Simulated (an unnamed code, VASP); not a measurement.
# InP in two plane-wave programs

Wanted: the spread between two codes on one cell, functional and k mesh. The structure shown is the end of the unnamed-code relaxation below.

Calculated with the unnamed code; plane waves, with VASP 6.6.1 beside it; PBE.

## Step 1: Set-up

The structure is tetragonal, space group I-4m2 (No. 119). Conventional cell: a = 4.256 Å, b = 4.256 Å, c = 5.897 Å, α = 90.00°, β = 90.00°, γ = 90.00°. P has 4 In at 2.59 Å nearest. In has 4 P at 2.59 Å nearest. Farther neighbours are not listed.

## Step 2: unnamed code: relaxation, PBE

The unnamed code runs on its PAW soft_1 files.

This run makes the geometry at which the two programs are then compared.

The input, input.yaml:

```yaml
crystal:
  lattice:
    - [0.0, 3.0096583599, 2.9798597623]
    - [3.0096583599, 0.0, 2.9798597623]
    - [3.0096583599, 3.0096583599, 0.0]
  atoms:
    - { symbol: P, position: [0.75, 0.75, 0.75] }
    - { symbol: In, position: [0.0, 0.0, 0.0] }
  conventional_axes: [[-1, 1, 1], [1, -1, 1], [1, 1, -1]]
kpoints:
  mp_grid: { grid: [20, 20, 20] }
hamiltonian:
  xc: pbe
  pseudopotentials: { kind: paw, paw: { folder: soft_1 } }
scf:
  occupations: { method: gaussian, width: 0.02 }
output:
  forces: true
  stress: true
  eigenvalues: true
relax:
  adjacent_minimum: "off"
  f_tol: 0.001
  max_steps: 60
  cell: { stress_tol: 0.01, fix: [a, b, gamma] }
```

Command:

```
> dft run input.yaml --threads 4 --pin off --max-ram 10240MiB --backend cpu --events-out ev --progress --plain --runs-dir out
```

Numbers of over 12 decimals in the logs are rounded to 6 here.

The log of the run:

```text
Engine: dft, aarch64-unknown-linux-gnu
Pseudopotentials: kind: paw
Pseudopotential: P, paw, valence charge 5, recommended cutoff 420 eV (normal), soft_1/P.paw
Pseudopotential: In, paw, valence charge 13, recommended cutoff 420 eV (normal), soft_1/In.paw
Functional definition: PBE
  parameter kappa = 0.804
  parameter beta = 0.066725
  exchange = pbe_x(kappa = kappa, mu = beta*pi^2/3)
  correlation = pbe_c(beta = beta)
Crystal: 2 atoms, lattice volume = 53.983 Å³
Basis set: ecut = 420 eV, 1057 PW (Γ), exchange–correlation on 60×60×60 points (8 copies of the dense FFT grid, shifted against one another)
Bands: 13, of which v1, the nominal top of the filled ones, is band 9 counted from 1 (8 counted from 0)
Symmetry: 8 space group operations
Space group: I-4m2 (ITA 119), of the structure as read, at distance tolerance 3.8e-5 Å
k-points: 641 of 8000 (time reversal used)
Non-local potential: P, projectors of the file, l = 0: 2, l = 1: 2, l = 2: 1
Non-local potential: In, projectors of the file, l = 0: 2, l = 1: 2, l = 2: 2, l = 3: 1
PAW form: soft (Blöchl's): semilocal exchange-correlation on the pseudo side does not see the compensation charge
PAW one-centre angular grid: P, 110 points (default); XC on 64 Gauss nodes
PAW one-centre angular grid: In, 590 points (default); XC on 64 Gauss nodes
Initial density: superposition of atomic densities (chi_scale 0.1, normalization cell, long waves kept (reshape's long-wave potential 0.00 eV rms))
Initial wavefunctions: pseudopotential atomic-orbital guess
Functional: x = pbe(κ = 0.804, μ = 0.219515), c = pbe(β = 0.066725)
SCF iter   1: F=—  HF=-6354.272678 eV  |F-HF|=—  |Δ(HF+E_count)|=         —  Δρ=3.21e-2  dr2=8.18e-1  ethr=3.10e-3  ⟨swp⟩=6.7  Hψ=58593  notcnv=0
preconditioner: auto → none  [insulator: Δε(μ)=0.590 eV  Ē_g=14.227 eV  σ=0.020 eV  W_gap=1.00  n_scr=14 (ndim 8)  ℏωp=21.4 eV  f_vac=0.000  D(μ)=0.00/eV (n_scr^D=0)  ε∞_Penn≈3.3]
SCF iter   2: F=—  HF=-6354.083227 eV  |F-HF|=—  |Δ(HF+E_count)|=   1.89e-1  Δρ=1.52e-2  dr2=9.49e-2  ethr=3.10e-3  ⟨swp⟩=3.2  Hψ=19738  notcnv=0
SCF iter   3: F=—  HF=-6354.072913 eV  |F-HF|=—  |Δ(HF+E_count)|=   1.03e-2  Δρ=6.02e-3  dr2=1.55e-2  ethr=5.27e-4  ⟨swp⟩=2.4  Hψ=14119  notcnv=0
SCF iter   4: F=—  HF=-6354.072762 eV  |F-HF|=—  |Δ(HF+E_count)|=   1.51e-4  Δρ=8.96e-4  dr2=2.83e-4  ethr=8.62e-5  ⟨swp⟩=3.5  Hψ=17034  notcnv=0
SCF iter   5: F=—  HF=-6354.072721 eV  |F-HF|=—  |Δ(HF+E_count)|=   4.14e-5  Δρ=2.32e-4  dr2=1.35e-5  ethr=1.57e-6  ⟨swp⟩=2.0  Hψ=14611  notcnv=0
SCF iter   6: F=—  HF=-6354.072734 eV  |F-HF|=—  |Δ(HF+E_count)|=   1.37e-5  Δρ=2.75e-5  dr2=3.11e-7  ethr=7.52e-8  ⟨swp⟩=2.5  Hψ=12708  notcnv=0
SCF iter   7: F=-6354.072734 eV  HF=-6354.072734 eV  |F-HF|=1.78e-9  |Δ(HF+E_count)|=   2.55e-8  Δρ=2.78e-6  dr2=4.32e-9  ethr=5.56e-10  ⟨swp⟩=7.7  Hψ=45094  notcnv=0
SCF 1 converged in 7 iterations: F = -6354.072734 eV  dr2 = 4.32e-9
  greatest PAW one-centre occupation: 0.981 electrons in one spin orbital (limit 2), on the In atom at site 1 (counted from 0), in its partial waves of l = 2
relax step   1: F+E_penalty+E_count = -6354.07273438 eV  Δ(F+E_penalty+E_count) = +0.000e0 eV  max|allowed force component| = 1.388e-16 eV/Å  Δτ_max = 0.0000 Å  P = -1.124 GPa  Ω = 53.983 Å³  fix = [a, b, gamma]  reactions: a -1.259, b -1.259 GPa  (7 SCF iters, dr2 threshold 1.00e-7 eV, accepted)
[...]
relax step   2: F+E_penalty+E_count = -6354.07431532 eV  Δ(F+E_penalty+E_count) = -1.581e-3 eV  max|allowed force component| = 9.454e-17 eV/Å  Δτ_max = 0.0000 Å  P = -0.540 GPa  Ω = 53.413 Å³  energy of the carried Pulay correction = +6.045e-5 eV  fix = [a, b, gamma]  reactions: a -0.813, b -0.813 GPa  (4 SCF iters, dr2 threshold 2.00e-7 eV, accepted)
[...]
relax step   3: F+E_penalty+E_count = -6354.07425610 eV  Δ(F+E_penalty+E_count) = +5.923e-5 eV  max|allowed force component| = 9.021e-17 eV/Å  Δτ_max = 0.0000 Å  P = -0.541 GPa  Ω = 53.413 Å³  fix = [a, b, gamma]  reactions: a -0.813, b -0.813 GPa  stress off target by 3.02e-3 GPa on what of the cell is left free  SCF on the basis re-selected at this cell (its energy is not comparable with the rows above)  (6 SCF iters)
basis re-selected at this cell: Δ(F+E_penalty+E_count) = +5.923e-5 eV, ΔP = -0.001 GPa vs the last step (what re-selecting the basis moved, of the pressure what is left beyond the Pulay correction that the steps carried, after the strain that the cell walked since its last selection, with what the two solves' SCF thresholds leave and, on support functions, any second-order correction that the steps lacked; it is no m [...]
SCF converged after 6 iterations
Free energy (F): -6354.074256 eV
Harris-Foulkes:  -6354.074256 eV  (|F-HF|=0.00e0)
Internal energy: -6354.074256 eV  (E = F + TS)
E sigma→0 (E₀):  -6354.074256 eV
Fermi energy:    6.520990 eV
--- Per-component energies (eV) ---
  E_band       = -62.260037
  E_kinetic    = 285.829879
  E_local      = -1366.542443  (includes V_loc(G=0)·N_el)
  E_nonlocal   = 359.506416
  E_hartree    = 546.986228
  E_xc         = -214.699615
  E_vxc        = -148.951265  (∫ρ·V_xc dr)
  E_paw        = -4768.319783  (= ΣΔE_a)
  E_vpaw       = -286.075217  (= ΣTr[D̂ρ^β])
  E_aug_tail   = 0.000141  (compensation charges beyond the density's cutoff)
  E_ewald      = -1196.835080
  E_smearing   = -0.000000  (= −TS)
  E_closure    = -0.000000  (closes the sum)
  Σ components = -6354.074256   (vs F -6354.074256, Δ=0.00e0)
--- Forces (eV/Å), atoms counted from 1 ---
  atom   1  P      0.00000000    -0.00000000    -0.00000000
  atom   2  In     0.00000000     0.00000000     0.00000000
  max |Σ_I F_I| component: 6.94e-17 eV/Å
--- Stress (GPa, compression-positive) ---
       -0.812982       0.000000       0.000000
       -0.000000      -0.812982      -0.000000
        0.000000      -0.000000       0.003020
  P = ⅓ Tr σ = -0.5410 GPa (-5.410 kbar)
--- Band table (eV; the first three rows and the last of 641) ---
  k-point 0: bands = [... 5 lower, -4.8285, 6.2671, 6.2671, 6.3567, 6.6853, 10.3627, 10.3966, 10.3966]
  k-point 1: bands = [... 5 lower, -4.8022, 5.7946, 6.2366, 6.3001, 7.1082, 10.3702, 10.4335, 10.4420]
  k-point 2: bands = [... 5 lower, -4.7242, 5.1016, 6.1516, 6.2196, 7.5550, 10.4101, 10.5630, 10.5658]
  k-point 640: bands = [... 5 lower, -2.6642, 0.8780, 4.0990, 4.0990, 8.0935, 8.4427, 15.2666, 15.4806]
--- Relaxed structure (2 steps of the walk, 2 accepted, 1 SCFs on fresh bases) ---
  F+E_penalty+E_count = -6354.07425610 eV   max|allowed force component| = 9.021e-17 eV/Å   (the final SCF, on the basis selected at the relaxed cell)
  cell:  # Å, volume = 53.4128 Å³
    - [0, 3.0096583599, 2.948362]
    - [3.0096583599, 0, 2.948362]
    - [3.0096583599, 3.0096583599, 0]
  atoms:
    - { symbol: P, position: [0.75, 0.75, 0.750000] }
    - { symbol: In, position: [0, 0, 0] }
```

Wall time 31 s (4 threads of Arm Neoverse V2, shared host); peak memory 0.82 GiB.

The column dr2 measures how far the density is from self-consistency, as an energy; F and HF (Harris–Foulkes) agree once it is small.

## Step 3: VASP: single point, PBE, pair 1

The same cell, functional, mesh and smearing now go to VASP, with its own data sets.

Lines of VASP's logs that name or quote its potential files are left out.

The input, INCAR:

```
SYSTEM = InP
PREC = Accurate
ENCUT = 500
EDIFF = 1E-06
NELM = 120
ISMEAR = 0
SIGMA = 0.02
LREAL = .FALSE.
ALGO = Normal
GGA = PE
NBANDS = 15
LORBIT = 11
LWAVE = .FALSE.
LCHARG = .FALSE.
ISIF = 2
LASPH = .TRUE.
GGA_COMPAT = .FALSE.
EFERMI = MIDGAP
KPAR = 2
```

The input, POSCAR:

```
InP
1.0
    0.0000000000      3.0096583599      2.9483615784
    3.0096583599      0.0000000000      2.9483615784
    3.0096583599      3.0096583599      0.0000000000
P In
1 1
Direct
    0.7500000000      0.7500000000      0.7500000000
    0.0000000000      0.0000000000      0.0000000000
```

The input, KPOINTS:

```
Automatic mesh
0
Gamma
20 20 20
0 0 0
```

Potentials, in the order of the species: P and In_d (PBE family, release 64).

Command:

```
> mpirun -np 2 vasp_std
```

The log of the run:

```text
[banner, memory and clock lines left out]
running    2 mpi-ranks, on    1 nodes
 distrk:  each k-point on    1 cores,    2 groups
 distr:  one band on    1 cores,    1 groups

 POSCAR found type information on POSCAR P In
 POSCAR found :  2 types and       2 ions
 LDA part: xc-table for (Slater+PW92), standard interpolation
 POSCAR, INCAR and KPOINTS ok, starting setup
 FFT: planning ... GRIDC
 FFT: planning ... GRID_SOFT
 FFT: planning ... GRID
 WAVECAR not read
 entering main loop
       N       E                     dE             d eps       ncg     rms          rms(c)
DAV:   1     0.111078431315E+03    0.11108E+03   -0.82683E+03 19351   0.127E+03
DAV:   2    -0.105705086827E+01   -0.11214E+03   -0.10782E+03 21029   0.302E+02
DAV:   3    -0.859050172261E+01   -0.75335E+01   -0.74922E+01 24963   0.791E+01
DAV:   4    -0.879313165117E+01   -0.20263E+00   -0.20255E+00 24468   0.143E+01
DAV:   5    -0.880280721175E+01   -0.96756E-02   -0.96753E-02 29262   0.266E+00    0.517E+00
DAV:   6    -0.842704983190E+01    0.37576E+00   -0.64705E-01 30551   0.129E+01    0.314E+00
DAV:   7    -0.840441372194E+01    0.22636E-01   -0.15370E-01 27228   0.303E+00    0.120E+00
DAV:   8    -0.840501586545E+01   -0.60214E-03   -0.13609E-02 24809   0.145E+00    0.281E-01
DAV:   9    -0.840572308528E+01   -0.70722E-03   -0.15812E-03 24987   0.484E-01    0.162E-01
DAV:  10    -0.840582835103E+01   -0.10527E-03   -0.19526E-04 30324   0.131E-01    0.109E-01
DAV:  11    -0.840589834243E+01   -0.69991E-04   -0.70699E-05 22968   0.642E-02    0.165E-02
DAV:  12    -0.840590276112E+01   -0.44187E-05   -0.14423E-05 26118   0.563E-02    0.148E-02
DAV:  13    -0.840590311184E+01   -0.35072E-06   -0.94981E-07 17406   0.697E-03
   1 F= -.84059031E+01 E0= -.84059031E+01  d E =-.293587E-34
```

Hardware: 2 MPI ranks of Intel Xeon Platinum 8488C (Sapphire Rapids), shared host.

Parts of OUTCAR (step 3):

```text
ion  position               nearest neighbor table
   1  0.750  0.750  0.750-   2 2.59   2 2.59   2 2.59   2 2.59
   2  0.000  0.000  0.000-   1 2.59   1 2.59   1 2.59   1 2.59

  LATTYP: Found a body centered tetragonal cell.
 ALAT       =     4.2562996707
 C/A-ratio  =     1.3854107119

 Subroutine GETGRP returns: Found  8 space group operations
 (whereof  8 operations were pure point group operations)

The static configuration has the point symmetry D_2d.

 Found    641 irreducible k-points:

   k-points           NKPTS =    641   k-points in BZ     NKDIM =    641   number of bands    NBANDS=     15

   dimension x,y,z NGX =    32 NGY =   32 NGZ =   32
   dimension x,y,z NGXF=    64 NGYF=   64 NGZF=   64

   ENCUT  =  500.0 eV  36.75 Ry    6.06 a.u.   7.68  7.68  7.76*2*pi/ulx,y,z

   NELECT =      18.0000    total number of electrons

 k-points in reciprocal lattice and weights: Automatic mesh
   0.00000000  0.00000000  0.00000000       0.000
   0.05000000 -0.00000000  0.00000000       0.001
   0.10000000 -0.00000000  0.00000000       0.001
   0.15000000  0.00000000  0.00000000       0.001
   0.20000000 -0.00000000  0.00000000       0.001
   0.25000000 -0.00000000  0.00000000       0.001
   0.30000000  0.00000000  0.00000000       0.001
   0.35000000  0.00000000  0.00000000       0.001
   0.40000000  0.00000000  0.00000000       0.001
[...]
-0.30000000  0.20000000  0.50000000       0.001
  -0.25000000  0.25000000  0.50000000       0.000

 average (electrostatic) potential at core
       1 -83.3236       2 -96.2128

 E-fermi :   4.7821

 k-point     1 :       0.0000    0.0000    0.0000
  band No.  band energies     occupation
    ...
      5      -9.3934      2.00000
      6      -6.5668      2.00000
      7       4.5294      2.00000
      8       4.5294      2.00000
      9       4.6187      2.00000
     10       4.9455      0.00000
     11       8.6277      0.00000
     12       8.6618      0.00000
     13       8.6618      0.00000
     14      12.8670      0.00000
    ...

 k-point     2 :       0.0500   -0.0000    0.0000
  band No.  band energies     occupation
    ...
      5      -9.3934      2.00000
      6      -6.5406      2.00000
      7       4.0563      2.00000
      8       4.4989      2.00000
      9       4.5622      2.00000
     10       5.3691      0.00000
     11       8.6351      0.00000
     12       8.6987      0.00000
     13       8.7073      0.00000
     14      13.0199      0.00000
    ...

 k-point     3 :       0.1000   -0.0000    0.0000
  band No.  band energies     occupation
    ...
      5      -9.3932      2.00000
      6      -6.4626      2.00000
      7       3.3632      2.00000
      8       4.4139      2.00000
      9       4.4817      2.00000
     10       5.8159      0.00000
     11       8.6745      0.00000
     12       8.8282      0.00000
     13       8.8312      0.00000
     14      13.3314      0.00000
    ...

  Total       -0.2906859     -0.2906859     -0.0177908      0.0000000     -0.0000000      0.0000000
  in kB       -8.7194577     -8.7194577     -0.5336569      0.0000000     -0.0000000      0.0000000
  external PRESSURE =      -5.9908574 kB  Pullay stress =       0.0000000 kB

  energy-cutoff  :      500.00
  volume of cell :       53.41
      direct lattice vectors                 reciprocal lattice vectors
     0.000000000  3.009658360  2.948361578    -0.166131813  0.166131813  0.169585713
     3.009658360  0.000000000  2.948361578     0.166131813 -0.166131813  0.169585713
     3.009658360  3.009658360  0.000000000     0.166131813  0.166131813 -0.169585713

 POSITION                                       TOTAL-FORCE (eV/Angst)
 -----------------------------------------------------------------------------------
      4.51449      4.51449      4.42254         0.000000      0.000000     -0.000000
      0.00000      0.00000      0.00000        -0.000000     -0.000000      0.000000
 -----------------------------------------------------------------------------------
    total drift:                                0.000000      0.000000     -0.000000

  FREE ENERGIE OF THE ION-ELECTRON SYSTEM (eV)
  ---------------------------------------------------
  free  energy   TOTEN  =        -8.4059031118 eV

  energy  without entropy=       -8.4059031118  energy(sigma->0) =       -8.40590311

 total charge
# of ion       s       p       d       tot
------------------------------------------
    1        1.036   1.462   0.000   2.497
    2        0.826   0.707   9.892  11.425
--------------------------------------------------
tot          1.862   2.169   9.892  13.922

[... 3 further parts left out ...]
```

The run ends at a pressure of -0.60 GPa.

## Step 4: Comparison

Known differences besides the potentials themselves: the cutoff is 420 eV in the unnamed code and 500 eV in VASP; the unnamed code's pressure holds a Pulay correction, VASP's none. Total energies have different zeros and are not compared.

Compared:

```csv
quantity,unnamed code,VASP,difference
pressure (GPa),-0.54,-0.60,+0.06
gap on the k mesh (eV),0.329,0.327,+0.002
```

A gap on the mesh is an upper bound, since the band edges may lie between its points.

## Step 5: unnamed code: relaxation, PBE

This run makes the geometry at which the two programs are then compared. The cell compared in this pair holds 50.78 Å³, against 53.41 Å³ for the pair before.

The structure compared here is the end of the unnamed-code relaxation.

Changes to input.yaml since step 2:

```diff
@@ -2,5 +2,5 @@
   lattice:
-    - [0.0, 3.0096583599, 2.9798597623]
-    - [3.0096583599, 0.0, 2.9798597623]
-    - [3.0096583599, 3.0096583599, 0.0]
+    - [0.0, 2.8606653719, 3.0726397619]
+    - [2.8606653719, 0.0, 3.0726397619]
+    - [2.8606653719, 2.8606653719, 0.0]
   atoms:
```

Command:

```
> dft run input.yaml --threads 4 --pin off --max-ram 10240MiB --backend cpu --events-out ev --progress --plain --runs-dir out
```

The log of the run:

```text
[...]
Crystal: 2 atoms, lattice volume = 50.289 Å³
Basis set: ecut = 420 eV, 967 PW (Γ), exchange–correlation on 60×60×60 points (8 copies of the dense FFT grid, shifted against one another)
Bands: 13, of which v1, the nominal top of the filled ones, is band 9 counted from 1 (8 counted from 0)
Symmetry: 8 space group operations
[...]
k-points: 641 of 8000 (time reversal used)
[...]
k-point 640: bands = [... 5 lower, -2.3813, 0.8881, 4.9509, 4.9509, 9.0188, 9.6737, 15.5186, 16.4695]
--- Relaxed structure (3 steps of the walk, 3 accepted, 1 SCFs on fresh bases) ---
[...]
cell:  # Å, volume = 50.7847 Å³
    - [0, 2.8606653719, 3.102904]
    - [2.8606653719, 0, 3.102904]
    - [2.8606653719, 2.8606653719, 0]
  atoms:
    - { symbol: P, position: [0.750000, 0.750000, 0.750000] }
    - { symbol: In, position: [0, 0, 0] }
[key lines of the parts left out:]
SCF converged after 6 iterations
Free energy (F): -6354.028431 eV
Fermi energy:    7.299187 eV
P = ⅓ Tr σ = 2.5491 GPa (25.491 kbar)
```

The job ended after 39 s (4 threads of Arm Neoverse V2, shared host; peak memory 0.8 GiB).

## Step 6: VASP: single point, PBE, pair 2

The same cell, functional, mesh and smearing now go to VASP, with its own data sets.

INCAR is that of step 3.

The input, POSCAR:

```
InP
1.0
    0.0000000000      2.8606653719      3.1029044980
    2.8606653719      0.0000000000      3.1029044980
    2.8606653719      2.8606653719      0.0000000000
P In
1 1
Direct
    0.7500000000      0.7500000000      0.7500000000
    0.0000000000      0.0000000000      0.0000000000
```

KPOINTS is that of step 3.

Command:

```
> mpirun -np 2 vasp_std
```

The log of the run:

```text
[... set-up lines as in an earlier step ...]
 entering main loop
       N       E                     dE             d eps       ncg     rms          rms(c)
DAV:   1     0.111585110398E+03    0.11159E+03   -0.82983E+03 19387   0.129E+03
DAV:   2    -0.114284568444E+01   -0.11273E+03   -0.10812E+03 20987   0.305E+02
DAV:   3    -0.857301678970E+01   -0.74302E+01   -0.73877E+01 24970   0.790E+01
DAV:   4    -0.877120723958E+01   -0.19819E+00   -0.19811E+00 24199   0.140E+01
[...]
DAV:  11    -0.836028663710E+01   -0.63111E-04   -0.64144E-05 23192   0.668E-02    0.169E-02
DAV:  12    -0.836029046145E+01   -0.38244E-05   -0.14968E-05 26531   0.606E-02    0.160E-02
DAV:  13    -0.836029071063E+01   -0.24918E-06   -0.98066E-07 17182   0.742E-03
   1 F= -.83602907E+01 E0= -.83602907E+01  d E =-.108047E-68
```

(Part 1 of 2 ends here.)

[Lines on the potential files, build, host, timing and source positions are cut from VASP's logs without a mark.]

[Logs are printed without paths, hosts, clocks, repeated set-up lines and the standing remarks that a program may print on its own settings, such as how far it seeks lower states.]

[Hosts, paths, dates, database ids (printed as entryN), source tags and the programs' standing remarks are cut or masked in the printed files.]

[VASP runs that did not converge can be left out without a line of their own.]
